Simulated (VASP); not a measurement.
Input of a VASP 6.6.1 run:

The input INCAR:

```
SYSTEM = SiGe
PREC = Accurate
ENCUT = 520
EDIFF = 1E-6
ISMEAR = 0
SIGMA = 0.05
LREAL = .False.
LASPH = .True.
NELM = 100
ALGO = Fast
ISIF = 2
LWAVE = .False.
LCHARG = .False.
GGA = PE
NBANDS = 16
```

KPOINTS

```
regular mesh
0
Gamma
  12 12 12
  0 0 0
```

Contents of POSCAR:

```
SiGe
1.0
    0.0000000000      2.7714621600      2.7714621600
    2.7714621600      0.0000000000      2.7714621600
    2.7714621600      2.7714621600      0.0000000000
Si Ge
1 1
Direct
    0.0405922915      0.0405922915     -0.0405922915
    0.7500000000      0.7500000000      0.7500000000
```

Potentials or basis: VASP PAW PBE potentials, release 64 (Si, Ge_d).

The run is started by

```bash
$ cat potpaw_PBE.64/Si/POTCAR potpaw_PBE.64/Ge_d/POTCAR > POTCAR
$ mpirun -np 1 vasp_std > vasp.out
```

Question: Predict the largest force.

Answer: 2.605 eV/Å.

Question: Estimate the pressure.

Answer: 3.7 GPa.

Stress tensor (GPa, compression positive):
```
 4.74 -8.26  0.00
-8.26  4.74  0.00
 0.00  0.00  1.76
```

Caveat: forces of over 1 eV/Å show positions far from the minimum, so gaps and moduli don't describe the material at rest.

Time and hardware: the PBE single point behind this (2 atoms in its input) took 89 s on one MPI rank of Intel Xeon 6975P-C (Granite Rapids). The host was shared, so the time is rough.
